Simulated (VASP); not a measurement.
A run of VASP 6.6.1 is set up as follows.

INCAR

```
SYSTEM = Re2C
PREC = Accurate
ENCUT = 520
EDIFF = 1E-6
ISMEAR = 0
SIGMA = 0.1
LREAL = .False.
LASPH = .True.
NELM = 60
ALGO = Normal
ISIF = 2
LWAVE = .False.
LCHARG = .False.
GGA = PS
NBANDS = 27
```

Contents of KPOINTS:

```
Automatic mesh
0
Gamma
  12 12 4
  0 0 0
```

Contents of POSCAR:

```
Re2C
1.0
    2.8035815622      0.0000000000      0.0000000000
   -1.4017907811      2.4279728545      0.0000000000
    0.0000000000      0.0000000000      9.7397908413
Re C
4 2
Direct
    0.3333333333      0.6666666667      0.6082375132
    0.6666666667      0.3333333333      0.1082375132
    0.6666666667      0.3333333333      0.3917624868
    0.3333333333      0.6666666667      0.8917624868
    0.3333333333      0.6666666667      0.2500000000
    0.6666666667      0.3333333333      0.7500000000
```

Potentials or basis: VASP PAW PBE potentials, release 64 (Re, C).

The run is started by

```sh
$ cat potpaw_PBE.64/Re/POTCAR potpaw_PBE.64/C/POTCAR > POTCAR
$ mpirun -np 1 vasp_std > vasp.out
```

Task: What does it give for the largest force?

Result: 0.200 eV/Å.

Task: What does it give for the band gap on the k mesh?

Result: Zero (band 18 reaches 11.25 eV, above the bottom of band 19 at 7.76 eV).

Task: Estimate the pressure.

Result: 16.4 GPa.

Stress tensor (GPa, compression positive):
```
16.24  0.00  0.00
 0.00 16.24  0.00
 0.00  0.00 16.61
```

Caveat: the PAW data sets were made with another functional, which shifts forces and pressure a little; spin-orbit coupling is left out, which moves the levels of the heavy elements.

The PBEsol single point behind this (6 atoms in its input) took 4.1 min (wall time) on one MPI rank of AMD EPYC 7R43 (Zen 3). The host was shared, so the time is rough.
